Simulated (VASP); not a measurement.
# Pt3Pb (Pm-3m) in VASP: a series of runs

Runs on Pt3Pb. Level: r2SCAN. Tasks: single point.

All numbers are computed with VASP 6.6.1; they aren't measurements. Logs are shortened: lines on timing, memory, paths and dates and some standing lists are left out, and cuts for length are marked.

## 1. The cell of the first run

It takes space group Pm-3m (No. 221, cubic). Conventional cell: a = 4.058 Å, b = 4.058 Å, c = 4.058 Å, α = 90.00°, β = 90.00°, γ = 90.00°. Pt (site symmetry 4/mmm) has 8 Pt at 2.87 Å and 4 Pb at 2.87 Å within 3.8 Å. Within 3.8 Å of Pb (site symmetry m-3m) lie 12 Pt at 2.87 Å.

## 2. Single point, r2SCAN

POSCAR reads:

```
Pt3Pb
1.0
    4.0580000000      0.0000000000      0.0000000000
    0.0000000000      4.0580000000      0.0000000000
    0.0000000000      0.0000000000      4.0580000000
Pt Pb
3 1
Direct
    0.0000000000      0.5000000000      0.5000000000
    0.5000000000      0.0000000000      0.5000000000
    0.5000000000      0.5000000000      0.0000000000
    0.0000000000      0.0000000000      0.0000000000
```

INCAR.step1 reads:

```
SYSTEM = Pt3Pb
  ALGO = Normal
  EDIFF = 1E-4
  ENCUT = 520
  GGA = PE
  ISMEAR = 0
  LASPH = .True.
  LCHARG = .False.
  LREAL = .False.
  LWAVE = .True.
  NBANDS = 30
  NELM = 100
  PREC = Accurate
  SIGMA = 0.1
```

INCAR.step2 reads:

```
SYSTEM = Pt3Pb
  ALGO = Normal
  EDIFF = 1E-6
  ENCUT = 520
  ISIF = 2
  ISMEAR = 0
  ISTART = 1
  LASPH = .True.
  LCHARG = .True.
  LELF = .True.
  LMIXTAU = .True.
  LREAL = .False.
  LVHAR = .True.
  LWAVE = .False.
  METAGGA = R2SCAN
  NBANDS = 30
  NELM = 100
  PREC = Accurate
  SIGMA = 0.1
```

KPOINTS reads:

```
k-points
0
Gamma
  10 10 10
  0 0 0
```

Potentials or basis: VASP PAW PBE potentials, release 64 (Pt, Pb_d).

On the command line:

```
$ cat potpaw_PBE.64/Pt/POTCAR potpaw_PBE.64/Pb_d/POTCAR > POTCAR
$ cp INCAR.step1 INCAR
$ mpirun -np 1 vasp_std > vasp.out
$ cp INCAR.step2 INCAR
$ mpirun -np 1 vasp_std > vasp.out
```

OUTCAR:

```text
SYSTEM = Pt3Pb
   EDIFF = 1E-6
   ENCUT = 520
   ISIF = 2
   ISMEAR = 0
   ISTART = 1
   LASPH = .True.
   LREAL = .False.
   METAGGA = R2SCAN
   NELM = 100
   PREC = Accurate

 ion  position               nearest neighbor table
   1  0.000  0.500  0.500-   2 2.87   3 2.87   4 2.87   3 2.87   4 2.87   2 2.87   4 2.87   4 2.87
                             2 2.87   3 2.87   3 2.87   2 2.87
   2  0.500  0.000  0.500-   1 2.87   3 2.87   4 2.87   3 2.87   4 2.87   1 2.87   3 2.87   3 2.87
                             1 2.87   4 2.87   4 2.87   1 2.87
   3  0.500  0.500  0.000-   1 2.87   2 2.87   4 2.87   1 2.87   2 2.87   2 2.87   4 2.87   2 2.87
                             1 2.87   4 2.87   1 2.87   4 2.87
   4  0.000  0.000  0.000-   1 2.87   2 2.87   3 2.87   1 2.87   2 2.87   1 2.87   3 2.87   1 2.87
                             2 2.87   3 2.87   2 2.87   3 2.87

  LATTYP: Found a simple cubic cell.
 ALAT       =     4.0580000000

  Lattice vectors:

 A1 = (   4.0580000000,   0.0000000000,   0.0000000000)
 A2 = (   0.0000000000,   4.0580000000,   0.0000000000)
 A3 = (   0.0000000000,   0.0000000000,   4.0580000000)

Analysis of symmetry for initial positions (statically):
=====================================================================
 Subroutine PRICEL returns:
 Original cell was already a primitive cell.

 Routine SETGRP: Setting up the symmetry group for a
 simple cubic supercell.

 Subroutine GETGRP returns: Found 48 space group operations
 (whereof 48 operations were pure point group operations)
 out of a pool of 48 trial point group operations.

The static configuration has the point symmetry O_h .

Analysis of symmetry for dynamics (positions and initial velocities):
=====================================================================
 Subroutine PRICEL returns:
 Original cell was already a primitive cell.

 Routine SETGRP: Setting up the symmetry group for a
 simple cubic supercell.

 Subroutine GETGRP returns: Found 48 space group operations
 (whereof 48 operations were pure point group operations)
 out of a pool of 48 trial point group operations.

The dynamic configuration has the point symmetry O_h .

 Subroutine INISYM returns: Found 48 space group operations
 (whereof 48 operations are pure point group operations),
 and found     1 'primitive' translations

----------------------------------------------------------------------------------------

                                     Primitive cell

  volume of cell :      66.8246

  direct lattice vectors                    reciprocal lattice vectors
     4.058000000  0.000000000  0.000000000     0.246426811  0.000000000  0.000000000
     0.000000000  4.058000000  0.000000000     0.000000000  0.246426811  0.000000000
     0.000000000  0.000000000  4.058000000     0.000000000  0.000000000  0.246426811

  length of vectors
     4.058000000  4.058000000  4.058000000     0.246426811  0.246426811  0.246426811

  position of ions in fractional coordinates (direct lattice)
     0.000000000  0.500000000  0.500000000
     0.500000000  0.000000000  0.500000000
     0.500000000  0.500000000  0.000000000
     0.000000000  0.000000000  0.000000000

  ion indices of the primitive-cell ions
   primitive index   ion index
                 1           1
                 2           2
                 3           3
                 4           4

----------------------------------------------------------------------------------------

 KPOINTS: k-points

Automatic generation of k-mesh.
 Grid dimensions read from file:
 generate k-points for:   10   10   10

 Generating k-lattice:

  Cartesian coordinates                     Fractional coordinates (reciprocal lattice)
     0.024642681  0.000000000  0.000000000     0.100000000  0.000000000  0.000000000
     0.000000000  0.024642681  0.000000000     0.000000000  0.100000000  0.000000000
     0.000000000  0.000000000  0.024642681     0.000000000  0.000000000  0.100000000

  Length of vectors
     0.024642681  0.024642681  0.024642681

  Shift w.r.t. Gamma in fractional coordinates (k-lattice)
     0.000000000  0.000000000  0.000000000

 Subroutine IBZKPT returns following result:
 ===========================================

 Found     56 irreducible k-points:

 Following reciprocal coordinates:
            Coordinates               Weight
  0.000000  0.000000  0.000000      1.000000
  0.100000  0.000000  0.000000      6.000000
  0.200000  0.000000  0.000000      6.000000
  0.300000  0.000000  0.000000      6.000000
  0.400000  0.000000  0.000000      6.000000
  0.500000  0.000000  0.000000      3.000000
[... 16 lines left out ...]
  0.200000  0.100000  0.100000     24.000000
  0.300000  0.100000  0.100000     24.000000
 [... further k-points ...]
   k-points           NKPTS =     56   k-points in BZ     NKDIM =     56   number of bands    NBANDS=     30
   number of dos      NEDOS =    301   number of ions     NIONS =      4
   total plane-waves  NPLWV =  27000
   dimension x,y,z NGX =    30 NGY =   30 NGZ =   30
   dimension x,y,z NGXF=    60 NGYF=   60 NGZF=   60
   ions per type =               3   1
   NGX,Y,Z   is equivalent  to a cutoff of  12.29, 12.29, 12.29 a.u.
   NGXF,Y,Z  is equivalent  to a cutoff of  24.58, 24.58, 24.58 a.u.
 SYSTEM =  Pt3Pb
   PREC   = accura    normal or accurate (medium, high low for compatibility)
   ISTART =      1    job   : 0-new  1-cont  2-samecut
   ICHARG =      0    charge: 1-file 2-atom 10-const
   ISPIN  =      1    spin polarized calculation?
   LNONCOLLINEAR =      F non collinear calculations
   LSORBIT =      F    spin-orbit coupling
   LASPH  =      T    aspherical Exc in radial PAW
   ENCUT  =  520.0 eV  38.22 Ry    6.18 a.u.   7.55  7.55  7.55*2*pi/ulx,y,z
   NELM   =    100;   NELMIN=  2; NELMDL=  0     # of ELM steps
   EDIFF  = 0.1E-05   stopping-criterion for ELM
   LREAL  =      F    real-space projection
   EDIFFG = 0.1E-04   stopping-criterion for IOM
   NSW    =      0    number of steps for IOM
   IBRION =     -1    ionic relax: 0-MD 1-quasi-New 2-CG
   NFREE  =      0    steps in history (QN), initial steepest desc. (CG)
   ISIF   =      2    stress and relaxation
   ISYM   =      2    0-nonsym 1-usesym 2-fastsym
   POTIM  = 0.5000    time-step for ionic-motion
   TEBEG  =    0.0;   TEEND  =   0.0 temperature during run
   PSTRESS=    0.0 pullay stress
   NELECT =      44.0000    total number of electrons
   NUPDOWN=      -1.0000    fix difference up-down
   EMIN   =  10.00;   EMAX   =-10.00  energy-range for DOS
   EFERMI =   0.00;   METHOD = LEGACY
   ISMEAR =     0;   SIGMA  =   0.10  broadening in eV -4-tet -1-fermi 0-gaus
   EFERMI_NEDOS =   21; number of points for ismear=-14 and -15
   IALGO  =     38    algorithm
   IMIX   =      4    mixing-type and parameters
     AMIX     =   0.40;   BMIX     =  1.00
     AMIX_MAG =   1.60;   BMIX_MAG =  1.00
  volume/ion in A,a.u.               =      16.71       112.74
  Fermi-wavevector in a.u.,A,eV,Ry     =   1.424231  2.691406 27.598508  2.028433
  Thomas-Fermi vector in A             =   2.544744
   LORBIT       =      0    0 simple, 1 ext, 2 COOP (PROOUT), +10 PAW based schemes
   METAGGA = R2SCAN    functional components
   LHFCALC =     F    Hartree Fock is set to
   AEXX    =    0.0000 exact exchange contribution
   IVDW    =     0    specifies the selected vdW correction
   LEPSILON=     F    determine dielectric tensor
   LRPA    =     F    only Hartree local field effects (RPA)
 non-spin polarized calculation
 Gauss-broadening in eV      SIGMA  =   0.10
  energy-cutoff  :      520.00
  volume of cell :       66.82
 maximum number of plane-waves:      1856
   NGX = 15   NGY = 15   NGZ = 15

 number of electron      43.9999997 magnetization

 Free energy of the ion-electron system (eV)
  ---------------------------------------------------
  ext. energy  EPLUGINS =         0.00000000
  ---------------------------------------------------
  free energy    TOTEN  =      -211.19759886 eV

  energy without entropy =     -211.19181424  energy(sigma->0) =     -211.19470655

 E-fermi :  11.1685     XC(G=0): -14.0619

 val. band max:       11.1623563972   @ k =   0.1000   0.1000   0.0000
 cond. band min:      11.2047944929   @ k =   0.5000   0.5000   0.5000
 fundamental gap:      0.0424380957
 Fermi energy:        11.1684595269

 k-point     1 :       0.0000    0.0000    0.0000
  band No.  band energies     occupation
      1      -6.8697      2.00000
      2      -6.8697      2.00000
      3      -6.8194      2.00000
      4      -6.8194      2.00000
      5      -6.8194      2.00000
      6      -1.6229      2.00000
[... 22 lines left out ...]
     29      19.5233      0.00000
     30      19.5233      0.00000

 k-point     2 :       0.1000    0.0000    0.0000
  band No.  band energies     occupation
      1      -6.8651      2.00000
      2      -6.8584      2.00000
      3      -6.8184      2.00000
      4      -6.8153      2.00000
      5      -6.8153      2.00000
      6      -1.5133      2.00000
[... 22 lines left out ...]
     29      19.5891      0.00000
     30      20.0076      0.00000

 k-point     3 :       0.2000    0.0000    0.0000
  band No.  band energies     occupation
      1      -6.8530      2.00000
      2      -6.8290      2.00000
      3      -6.8158      2.00000
      4      -6.8043      2.00000
      5      -6.8043      2.00000
      6      -1.1919      2.00000
[... 22 lines left out ...]
     29      19.4190      0.00000
     30      20.3532      0.00000

 k-point     4 :       0.3000    0.0000    0.0000
  band No.  band energies     occupation
      1      -6.8381      2.00000
      2      -6.8125      2.00000
      3      -6.7926      2.00000
      4      -6.7907      2.00000
      5      -6.7907      2.00000
      6      -0.6904      2.00000
[... 616 lines left out ...]
     29      20.3322      0.00000
     30      20.3322      0.00000

 k-point    23 :       0.2000    0.1000    0.1000
  band No.  band energies     occupation
      1      -6.8403      2.00000
      2      -6.8236      2.00000
      3      -6.8065      2.00000
      4      -6.8004      2.00000
      5      -6.8003      2.00000
      6      -0.9878      2.00000
[... 22 lines left out ...]
     29      19.7184      0.00000
     30      20.8251      0.00000

 k-point    24 :       0.3000    0.1000    0.1000
  band No.  band energies     occupation
      1      -6.8278      2.00000
      2      -6.8090      2.00000
      3      -6.7957      2.00000
      4      -6.7902      2.00000
      5      -6.7783      2.00000
      6      -0.5078      2.00000
[... 22 lines left out ...]
     29      19.7066      0.00000
     30      21.0173      0.00000

 [... further k-points ...]

------------------------ aborting loop because EDIFF is reached ----------------------------------------

  FORCE on cell =-STRESS in cart. coord.  units (eV):
  Direction    XX          YY          ZZ          XY          YZ          ZX
  --------------------------------------------------------------------------------------
  -------------------------------------------------------------------------------------
  Total        2.5291305      2.5291305      2.5291305      0.0000000     -0.0000000      0.0000000
  in kB       60.6381163     60.6381163     60.6381163      0.0000000     -0.0000000      0.0000000
  external PRESSURE =      60.6381163 kB  Pullay stress =       0.0000000 kB

 VOLUME and BASIS-vectors are now :
 -----------------------------------------------------------------------------
  energy-cutoff  :      520.00
  volume of cell :       66.82
      direct lattice vectors                 reciprocal lattice vectors
     4.058000000  0.000000000  0.000000000     0.246426811  0.000000000  0.000000000
     0.000000000  4.058000000  0.000000000     0.000000000  0.246426811  0.000000000
     0.000000000  0.000000000  4.058000000     0.000000000  0.000000000  0.246426811

 POSITION                                       TOTAL-FORCE (eV/Angst)
 -----------------------------------------------------------------------------------
      0.00000      2.02900      2.02900         0.000000      0.000000      0.000000
      2.02900      0.00000      2.02900         0.000000      0.000000      0.000000
      2.02900      2.02900      0.00000         0.000000      0.000000      0.000000
      0.00000      0.00000      0.00000         0.000000      0.000000      0.000000
 -----------------------------------------------------------------------------------
    total drift:                                0.000000      0.000000     -0.000000

  FREE ENERGIE OF THE ION-ELECTRON SYSTEM (eV)
  ---------------------------------------------------
  free  energy   TOTEN  =      -211.1975988555 eV

  energy  without entropy=     -211.1918142369  energy(sigma->0) =     -211.19470655
```

Wall time 3.1 min (1 thread of Intel Xeon Platinum 8488C (Sapphire Rapids), shared host); peak memory 0.24 GiB.

Results:

```
Free energy            : -211.1976 eV
Pressure               : 6.1 GPa
Band gap on the k mesh : zero (bands 22 and 23 overlap by 0.47 eV)
```

Caveat: the cell stands under pressure; the PAW data sets were made with another functional, which shifts forces and pressure a little; spin-orbit coupling is left out, which moves the levels of the heavy elements.

## 3. Single point, r2SCAN (17.66 Å³/atom)

This run uses another cell than the first one, of 17.66 Å³/atom.

POSCAR reads:

```
Pt3Pb
1.0
    4.1338756645      0.0000000000      0.0000000000
    0.0000000000      4.1338756645      0.0000000000
    0.0000000000      0.0000000000      4.1338756645
Pt Pb
3 1
Direct
    0.0000000000      0.5000000000      0.5000000000
    0.5000000000      0.0000000000      0.5000000000
    0.5000000000      0.5000000000      0.0000000000
    0.0000000000      0.0000000000      0.0000000000
```

INCAR.step1 reads:

```
ALGO = Normal
EDIFF = 1E-4
ENCUT = 520
GGA = PE
ISMEAR = 0
LASPH = T
LCHARG = F
LREAL = F
LWAVE = T
NBANDS = 30
NELM = 60
PREC = Accurate
SIGMA = 0.1
```

INCAR.step2 reads:

```
ALGO = Normal
EDIFF = 1E-6
ENCUT = 520
ISIF = 2
ISMEAR = 0
ISTART = 1
LASPH = T
LCHARG = T
LELF = T
LMIXTAU = T
LREAL = F
LVHAR = T
LWAVE = F
METAGGA = R2SCAN
NBANDS = 30
NELM = 60
PREC = Accurate
SIGMA = 0.1
```

KPOINTS reads:

```
k-points
0
Gamma
  10 10 10
```

Potentials or basis: VASP PAW PBE potentials, release 64 (Pt, Pb_d).

On the command line:

```
$ cat potpaw_PBE.64/Pt/POTCAR potpaw_PBE.64/Pb_d/POTCAR > POTCAR
$ cp INCAR.step1 INCAR
$ mpirun -np 1 vasp_std > vasp.out
$ cp INCAR.step2 INCAR
$ mpirun -np 1 vasp_std > vasp.out
```

It took 2.7 min on 1 thread of Intel Xeon Platinum 8488C (Sapphire Rapids), shared host; peak memory 0.26 GiB.

The run converged. Its results:

| Property | Result |
| --- | --- |
| Free energy | -211.2071 eV |
| Pressure | -4.7 GPa |
| Band gap on the k mesh | zero (bands 22 and 23 overlap by 0.43 eV) |

Levels at points of the mesh, in eV from the Fermi level:
| k point | band 18 | band 19 | band 20 | band 21 | band 22 | band 23 | band 24 | band 25 | band 26 | band 27 |
| --- | --- | --- | --- | --- | --- | --- | --- | --- | --- | --- |
| (0.00, 0.00, 0.00) | -0.75 | -0.75 | -0.75 | -0.45 | 0.10 | 0.10 | 0.10 | 1.36 | 6.09 | 6.09 |
| (0.50, 0.00, 0.00) | -2.23 | -2.23 | -2.18 | -1.10 | 0.10 | 1.12 | 4.20 | 4.20 | 5.60 | 5.76 |
| (0.50, 0.50, 0.00) | -2.50 | -2.16 | -1.94 | -1.70 | -1.48 | 0.86 | 0.86 | 5.04 | 6.97 | 7.60 |
| (0.50, 0.50, 0.50) | -2.31 | -1.85 | -1.85 | -0.33 | -0.33 | -0.33 | -0.31 | -0.16 | 3.48 | 3.48 |

Caveat: the cell stands under tension; the PAW data sets were made with another functional, which shifts forces and pressure a little; spin-orbit coupling is left out, which moves the levels of the heavy elements.

## 4. Single point, r2SCAN (18.86 Å³/atom)

This run uses another cell than the first one, of 18.86 Å³/atom.

POSCAR reads:

```
Pt3Pb
1.0
    4.2254785064      0.0000000000      0.0000000000
    0.0000000000      4.2254785064      0.0000000000
    0.0000000000      0.0000000000      4.2254785064
Pt Pb
3 1
Direct
    0.0000000000      0.5000000000      0.5000000000
    0.5000000000      0.0000000000      0.5000000000
    0.5000000000      0.5000000000      0.0000000000
    0.0000000000      0.0000000000      0.0000000000
```

INCAR.step1 reads:

```
ALGO     = Normal         # electronic algorithm
EDIFF    = 1E-4           # SCF threshold, eV
ENCUT    = 520            # plane-wave cutoff, eV
GGA      = PE             # functional
ISMEAR   = 0              # smearing method
LASPH    = T              # aspherical terms in the spheres
LCHARG   = F              # write CHGCAR
LREAL    = F              # projectors in reciprocal space
LWAVE    = T              # write WAVECAR
NBANDS   = 30             # bands
NELM     = 60             # most SCF steps
PREC     = Accurate       # precision mode
SIGMA    = 0.1            # smearing width, eV
```

INCAR.step2 reads:

```
ALGO     = Normal         # electronic algorithm
EDIFF    = 1E-6           # SCF threshold, eV
ENCUT    = 520            # plane-wave cutoff, eV
ISIF     = 2              # what is computed and relaxed
ISMEAR   = 0              # smearing method
ISTART   = 1            
LASPH    = T              # aspherical terms in the spheres
LCHARG   = F              # write CHGCAR
LMIXTAU  = T            
LREAL    = F              # projectors in reciprocal space
LWAVE    = F              # write WAVECAR
METAGGA  = R2SCAN         # meta-GGA
NBANDS   = 30             # bands
NELM     = 60             # most SCF steps
PREC     = Accurate       # precision mode
SIGMA    = 0.1            # smearing width, eV
```

KPOINTS is that of step 3.

On the command line:

```
$ cat potpaw_PBE.64/Pt/POTCAR potpaw_PBE.64/Pb_d/POTCAR > POTCAR
$ cp INCAR.step1 INCAR
$ mpirun -np 1 vasp_std > vasp.out
$ cp INCAR.step2 INCAR
$ mpirun -np 1 vasp_std > vasp.out
```

It took 2.4 min on 1 thread of Intel Xeon Platinum 8488C (Sapphire Rapids), shared host; peak memory 0.26 GiB.

The run converged. Its results:

```
Free energy            : -210.9230 eV
Pressure               : -13.6 GPa
Band gap on the k mesh : zero (bands 22 and 23 overlap by 0.38 eV)
```

Levels at points of the mesh, in eV from the Fermi level:
```
           k point  band 19  band 20  band 21  band 22  band 23  band 24  band 25  band 26
(0.00, 0.00, 0.00)    -0.52    -0.52    -0.42     0.07     0.07     0.07     0.93     5.61
(0.50, 0.00, 0.00)    -2.00    -1.95    -1.01     0.07     0.88     4.00     4.00     5.22
(0.50, 0.50, 0.00)    -1.99    -1.75    -1.53    -1.40     0.77     0.77     4.84     6.51
(0.50, 0.50, 0.50)    -1.68    -1.68    -0.36    -0.31    -0.31    -0.31    -0.04     3.17
```

Caveat: the cell stands under tension; the PAW data sets were made with another functional, which shifts forces and pressure a little; spin-orbit coupling is left out, which moves the levels of the heavy elements.

(Part 1 of 2 ends here.)
